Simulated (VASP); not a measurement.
A run of VASP 6.6.1 is set up as follows.

The input INCAR:

```
PREC     = Accurate       # precision mode
ENCUT    = 520            # plane-wave cutoff, eV
EDIFF    = 1E-6           # SCF threshold, eV
ISMEAR   = 0              # smearing method
SIGMA    = 0.1            # smearing width, eV
LREAL    = False          # projectors in reciprocal space
LASPH    = True           # aspherical terms in the spheres
NELM     = 60             # most SCF steps
ALGO     = Fast           # electronic algorithm
ISIF     = 2              # what is computed and relaxed
LWAVE    = False          # write WAVECAR
LCHARG   = False          # write CHGCAR
GGA      = PS             # functional
NBANDS   = 46             # bands
```

The input KPOINTS:

```
regular mesh
0
Gamma
  10 10 10
```

POSCAR

```
NbCr2
1.0
    0.0000000000      3.2916944756      3.2916944756
    3.2916944756      0.0000000000      3.2916944756
    3.2916944756      3.2916944756      0.0000000000
Nb Cr
2 4
Direct
    0.5000000000      0.5000000000      0.5000000000
    0.7500000000      0.7500000000      0.7500000000
    0.1250000000      0.1250000000      0.1250000000
    0.6250000000      0.1250000000      0.1250000000
    0.1250000000      0.1250000000      0.6250000000
    0.1250000000      0.6250000000      0.1250000000
```

Potentials or basis: VASP PAW PBE potentials, release 64 (Nb_sv, Cr_pv).

Command:

```bash
$ cat potpaw_PBE.64/Nb_sv/POTCAR potpaw_PBE.64/Cr_pv/POTCAR > POTCAR
$ mpirun -np 1 vasp_std > vasp.out
```

(1) Predict the band gap on the k mesh.

(2) What does it give for the pressure?

Answers

(1) zero (band 37 reaches 13.82 eV, above the bottom of band 38 at 12.37 eV).

(2) 39.9 GPa.

Caveat: the PAW data sets were made with another functional, which shifts forces and pressure a little.

The PBEsol single point behind this (6 atoms in its input) took 8.2 min of wall time on one MPI rank of Intel Xeon Platinum 8488C (Sapphire Rapids). The host was shared, so the time is rough.
